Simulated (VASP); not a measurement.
# Mg2ZnP2 (P3m1) in VASP: notebook, part 2 of 2

VASP 6.6.1. The steps go on from the part before.

**3. Single point, PBEsol**

This run uses another cell than the first one, of 18.26 Å³/atom, 1.027 times its volume.

The input, INCAR:

```
ALGO = Normal
EDIFF = 1E-6
ENCUT = 520
GGA = PS
ISIF = 2
ISMEAR = 0
LASPH = T
LCHARG = T
LELF = T
LREAL = F
LVHAR = T
LWAVE = F
NBANDS = 21
NELM = 80
PREC = Accurate
SIGMA = 0.01
```

The input, KPOINTS:

```
k-points
0
Gamma
  6 6 4
```

The input, POSCAR:

```
Mg2ZnP2
1.0
    4.0140660000      0.0000000000      0.0000000000
   -2.0070330000      3.4762830000      0.0000000000
    0.0000000000      0.0000000000      6.5438780000
Mg Zn P
2 1 2
Direct
    0.3333333333      0.6666666667      0.6341530000
    0.0000000000      0.0000000000      0.9942740000
    0.6666666667      0.3333333333      0.3614170000
    0.6666666667      0.3333333333      0.7667080000
    0.3333333333      0.6666666667      0.2434480000
```

Potentials or basis: VASP PAW PBE potentials, release 64 (Mg, Zn, P).

Run with:

```console
cat potpaw_PBE.64/Mg/POTCAR potpaw_PBE.64/Zn/POTCAR potpaw_PBE.64/P/POTCAR > POTCAR
mpirun -np 1 vasp_std > vasp.out
```

OUTCAR:

```text
EDIFF = 1E-6
   ENCUT = 520
   GGA = PS
   ISIF = 2
   ISMEAR = 0
   LASPH = T
   LREAL = F
   NELM = 80
   PREC = Accurate

 ion  position               nearest neighbor table
   1  0.333  0.667  0.634-   4 2.47   4 2.47   4 2.47   5 2.56   3 2.93   3 2.93   3 2.93   2 3.31
                             2 3.31   2 3.31
   2  0.000  0.000  0.994-   4 2.75   4 2.75   4 2.75   5 2.83   5 2.83   5 2.83   1 3.31   1 3.31
                             1 3.31   3 3.34   3 3.34   3 3.34
   3  0.667  0.333  0.361-   5 2.44   5 2.44   5 2.44   4 2.65   1 2.93   1 2.93   1 2.93   2 3.34
                             2 3.34   2 3.34
   4  0.667  0.333  0.767-   1 2.47   1 2.47   1 2.47   3 2.65   2 2.75   2 2.75   2 2.75
   5  0.333  0.667  0.243-   3 2.44   3 2.44   3 2.44   1 2.56   2 2.83   2 2.83   2 2.83

  LATTYP: Found a hexagonal cell.
 ALAT       =     4.0140660000
 C/A-ratio  =     1.6302367724

  Lattice vectors:

 A1 = (   4.0140660000,   0.0000000000,   0.0000000000)
 A2 = (  -2.0070330000,   3.4762830000,   0.0000000000)
 A3 = (   0.0000000000,   0.0000000000,   6.5438780000)

Analysis of symmetry for initial positions (statically):
=====================================================================
 Subroutine PRICEL returns:
 Original cell was already a primitive cell.

 Routine SETGRP: Setting up the symmetry group for a
 hexagonal supercell.

 Subroutine GETGRP returns: Found  6 space group operations
 (whereof  6 operations were pure point group operations)
 out of a pool of 24 trial point group operations.

The static configuration has the point symmetry C_3v.

Analysis of symmetry for dynamics (positions and initial velocities):
=====================================================================
 Subroutine PRICEL returns:
 Original cell was already a primitive cell.

 Routine SETGRP: Setting up the symmetry group for a
 hexagonal supercell.

 Subroutine GETGRP returns: Found  6 space group operations
 (whereof  6 operations were pure point group operations)
 out of a pool of 24 trial point group operations.

The dynamic configuration has the point symmetry C_3v.

 Subroutine INISYM returns: Found  6 space group operations
 (whereof  6 operations are pure point group operations),
 and found     1 'primitive' translations

----------------------------------------------------------------------------------------

                                     Primitive cell

  volume of cell :      91.3135

  direct lattice vectors                    reciprocal lattice vectors
     4.014066000  0.000000000  0.000000000     0.249123956  0.143831788  0.000000000
    -2.007033000  3.476283000  0.000000000     0.000000000  0.287663576  0.000000000
     0.000000000  0.000000000  6.543878000     0.000000000  0.000000000  0.152814585

  length of vectors
     4.014066000  4.014065889  6.543878000     0.287663568  0.287663576  0.152814585

  position of ions in fractional coordinates (direct lattice)
     0.333333333  0.666666667  0.634153000
     0.000000000  0.000000000  0.994274000
     0.666666667  0.333333333  0.361417000
     0.666666667  0.333333333  0.766708000
     0.333333333  0.666666667  0.243448000

[... 31 lines left out ...]

 Found     24 irreducible k-points:

 Following reciprocal coordinates:
            Coordinates               Weight
  0.000000  0.000000  0.000000      1.000000
  0.166667  0.000000  0.000000      6.000000
  0.333333  0.000000  0.000000      6.000000
  0.500000  0.000000  0.000000      3.000000
  0.166667  0.166667  0.000000      6.000000
  0.333333  0.166667  0.000000     12.000000
[... 16 lines left out ...]
  0.333333  0.166667  0.500000     12.000000
  0.333333  0.333333  0.500000      2.000000
   k-points           NKPTS =     24   k-points in BZ     NKDIM =     24   number of bands    NBANDS=     21
   number of dos      NEDOS =    301   number of ions     NIONS =      5
   total plane-waves  NPLWV =  45000
   dimension x,y,z NGX =    30 NGY =   30 NGZ =   50
   dimension x,y,z NGXF=    60 NGYF=   60 NGZF=  100
   ions per type =               2   1   2
   NGX,Y,Z   is equivalent  to a cutoff of  12.42, 12.42, 12.70 a.u.
   NGXF,Y,Z  is equivalent  to a cutoff of  24.85, 24.85, 25.40 a.u.
 SYSTEM =  unknown system
   PREC   = accura    normal or accurate (medium, high low for compatibility)
   ISTART =      0    job   : 0-new  1-cont  2-samecut
   ICHARG =      2    charge: 1-file 2-atom 10-const
   ISPIN  =      1    spin polarized calculation?
   LNONCOLLINEAR =      F non collinear calculations
   LSORBIT =      F    spin-orbit coupling
   LASPH  =      T    aspherical Exc in radial PAW
   ENCUT  =  520.0 eV  38.22 Ry    6.18 a.u.   7.46  7.46 12.17*2*pi/ulx,y,z
   NELM   =     80;   NELMIN=  2; NELMDL= -5     # of ELM steps
   EDIFF  = 0.1E-05   stopping-criterion for ELM
   LREAL  =      F    real-space projection
   EDIFFG = 0.1E-04   stopping-criterion for IOM
   NSW    =      0    number of steps for IOM
   IBRION =     -1    ionic relax: 0-MD 1-quasi-New 2-CG
   NFREE  =      0    steps in history (QN), initial steepest desc. (CG)
   ISIF   =      2    stress and relaxation
   ISYM   =      2    0-nonsym 1-usesym 2-fastsym
   POTIM  = 0.5000    time-step for ionic-motion
   TEBEG  =    0.0;   TEEND  =   0.0 temperature during run
   PSTRESS=    0.0 pullay stress
   NELECT =      26.0000    total number of electrons
   NUPDOWN=      -1.0000    fix difference up-down
   EMIN   =  10.00;   EMAX   =-10.00  energy-range for DOS
   EFERMI =   0.00;   METHOD = LEGACY
   ISMEAR =     0;   SIGMA  =   0.01  broadening in eV -4-tet -1-fermi 0-gaus
   EFERMI_NEDOS =   21; number of points for ismear=-14 and -15
   IALGO  =     38    algorithm
   IMIX   =      4    mixing-type and parameters
     AMIX     =   0.40;   BMIX     =  1.00
     AMIX_MAG =   1.60;   BMIX_MAG =  1.00
  volume/ion in A,a.u.               =      18.26       123.24
  Fermi-wavevector in a.u.,A,eV,Ry     =   1.077013  2.035260 15.782177  1.159957
  Thomas-Fermi vector in A             =   2.212913
   LORBIT       =      0    0 simple, 1 ext, 2 COOP (PROOUT), +10 PAW based schemes
   GGA     = PS    functional components
   LHFCALC =     F    Hartree Fock is set to
   AEXX    =    0.0000 exact exchange contribution
   IVDW    =     0    specifies the selected vdW correction
   LEPSILON=     F    determine dielectric tensor
   LRPA    =     F    only Hartree local field effects (RPA)
 non-spin polarized calculation
 Gauss-broadening in eV      SIGMA  =   0.01
  energy-cutoff  :      520.00
  volume of cell :       91.31
 maximum number of plane-waves:      2491
 NGX is ok and might be reduce to    30
   NGX = 15   NGY = 15   NGZ = 25

 number of electron      26.0000004 magnetization

 Free energy of the ion-electron system (eV)
  ---------------------------------------------------
  ext. energy  EPLUGINS =         0.00000000
  ---------------------------------------------------
  free energy    TOTEN  =       -19.13199355 eV

  energy without entropy =      -19.13199355  energy(sigma->0) =      -19.13199355

 E-fermi :   4.1154     XC(G=0):  -9.8408

 val. band max:        4.0361447267   @ k =   0.0000   0.0000   0.0000
 cond. band min:       5.1143801906   @ k =   0.5000   0.0000   0.2500
 fundamental gap:      1.0782354639
 Fermi energy:         4.1154001267

 k-point     1 :       0.0000    0.0000    0.0000
  band No.  band energies     occupation
      1      -7.5244      2.00000
      2      -6.0494      2.00000
      3      -3.1763      2.00000
      4      -3.1763      2.00000
      5      -2.9528      2.00000
      6      -2.9528      2.00000
[... 565 lines left out ...]
     20      10.8267      0.00000
     21      11.0593      0.00000

------------------------ aborting loop because EDIFF is reached ----------------------------------------

  FORCE on cell =-STRESS in cart. coord.  units (eV):
  Direction    XX          YY          ZZ          XY          YZ          ZX
  --------------------------------------------------------------------------------------
  -------------------------------------------------------------------------------------
  Total       -0.3590391     -0.3590390     -0.4968348     -0.0000000      0.0000000      0.0000000
  in kB       -6.2996649     -6.2996644     -8.7174150     -0.0000000      0.0000000      0.0000000
  external PRESSURE =      -7.1055814 kB  Pullay stress =       0.0000000 kB

 VOLUME and BASIS-vectors are now :
 -----------------------------------------------------------------------------
  energy-cutoff  :      520.00
  volume of cell :       91.31
      direct lattice vectors                 reciprocal lattice vectors
     4.014066000  0.000000000  0.000000000     0.249123956  0.143831788  0.000000000
    -2.007033000  3.476283000  0.000000000     0.000000000  0.287663576  0.000000000
     0.000000000  0.000000000  6.543878000     0.000000000  0.000000000  0.152814585

 POSITION                                       TOTAL-FORCE (eV/Angst)
 -----------------------------------------------------------------------------------
     -0.00000      2.31752      4.14982         0.000000     -0.000000     -0.030723
      0.00000      0.00000      6.50641         0.000000     -0.000000     -0.009919
      2.00703      1.15876      2.36507        -0.000000      0.000000      0.023480
      2.00703      1.15876      5.01724        -0.000000     -0.000000      0.123473
     -0.00000      2.31752      1.59309         0.000000     -0.000000     -0.106311
 -----------------------------------------------------------------------------------
    total drift:                               -0.000001      0.000002     -0.000021

  FREE ENERGIE OF THE ION-ELECTRON SYSTEM (eV)
  ---------------------------------------------------
  free  energy   TOTEN  =       -19.1319935512 eV

  energy  without entropy=      -19.1319935512  energy(sigma->0) =      -19.13199355
```

Wall time 32 s (1 thread of Intel Xeon Platinum 8488C (Sapphire Rapids), shared host); peak memory 0.21 GiB.

Results:

```
Free energy            : -19.1320 eV
Pressure               : -0.7 GPa
Largest force          : 0.123 eV/Å
Band gap on the k mesh : 1.08 eV, indirect (least direct gap 1.30 eV)
```

Forces on the atoms (eV/Å):
```
Mg   0.000  0.000 -0.031
Mg   0.000  0.000 -0.010
Zn   0.000  0.000  0.023
P    0.000  0.000  0.123
P    0.000  0.000 -0.106
```

Levels at points of the mesh, in eV from the valence-band top:
```csv
k point,band 9,band 10,band 11,band 12,band 13,band 14,band 15,band 16,band 17,band 18
"(0.00, 0.00, 0.00)",-1.00,-1.00,-0.10,-0.10,0.00,1.30,2.33,4.03,4.03,4.57
"(0.50, 0.00, 0.00)",-4.20,-3.53,-2.38,-2.13,-0.96,1.14,2.62,2.96,4.14,5.64
"(0.00, 0.00, 0.50)",-2.81,-0.73,-0.73,-0.39,-0.39,1.98,2.95,3.80,3.80,4.68
"(0.50, 0.00, 0.50)",-4.87,-1.93,-1.88,-1.64,-1.45,1.11,1.82,2.50,3.12,5.95
```

Caveat: the PAW data sets were made with another functional, which shifts forces and pressure a little. PBEsol gaps usually lie below the measured ones, often by a third to a half.
